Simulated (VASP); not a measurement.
Input of a VASP 6.6.1 run:

INCAR

```
SYSTEM = La2B3Br
  ALGO = Fast
  EDIFF = 1E-6
  ENCUT = 520
  GGA = PE
  ISIF = 2
  ISMEAR = 0
  LASPH = .True.
  LCHARG = .False.
  LREAL = Auto
  LWAVE = .False.
  NBANDS = 94
  NELM = 100
  PREC = Accurate
  SIGMA = 0.1
```

KPOINTS

```
k-points
0
Gamma
  3 3 2
  0 0 0
```

POSCAR

```
La2B3Br
1.0
    7.8543530000      0.0000000000      0.0000000000
   -3.9271760000      6.8020690000      0.0000000000
    0.0000000000      0.0000000000      8.5480260000
La B Br
8 12 4
Direct
    0.8335100000      0.6670190000      0.2176220000
    0.8335100000      0.1664900000      0.2176220000
    0.3333330000      0.6666670000      0.7686560000
    0.3329810000      0.1664900000      0.2176220000
    0.8335100000      0.1664900000      0.7823780000
    0.3333330000      0.6666670000      0.2313440000
    0.8335100000      0.6670190000      0.7823780000
    0.3329810000      0.1664900000      0.7823780000
    0.0702760000      0.1405520000      0.0000000000
    0.8594480000      0.9297240000      0.0000000000
    0.1941950000      0.8058050000      0.0000000000
    0.8075090000      0.4037550000      0.0000000000
    0.0540320000      0.5270160000      0.0000000000
    0.1941950000      0.3883890000      0.0000000000
    0.0702760000      0.9297240000      0.0000000000
    0.4729840000      0.5270160000      0.0000000000
    0.4729840000      0.9459680000      0.0000000000
    0.5962450000      0.4037550000      0.0000000000
    0.6116110000      0.8058050000      0.0000000000
    0.5962450000      0.1924910000      0.0000000000
    0.6719900000      0.8359950000      0.5000000000
    0.1640050000      0.3280100000      0.5000000000
    0.1640050000      0.8359950000      0.5000000000
    0.6666670000      0.3333330000      0.5000000000
```

Potentials or basis: VASP PAW PBE potentials, release 64 (La, B, Br).

Command:

```console
$ cat potpaw_PBE.64/La/POTCAR potpaw_PBE.64/B/POTCAR potpaw_PBE.64/Br/POTCAR > POTCAR
$ mpirun -np 1 vasp_std > vasp.out
```

(1) Estimate the pressure.

(2) Predict the largest force.

Results:

(1) -0.1 GPa.

(2) 0.256 eV/Å.

Caveat: the k mesh is coarse (spacing up to 0.37 Å⁻¹), so the values aren't converged.

Cost: the PBE single point behind this (24 atoms in its input) took 26 min of wall time on one MPI rank of Intel Xeon 6975P-C (Granite Rapids). The host was shared with other jobs.
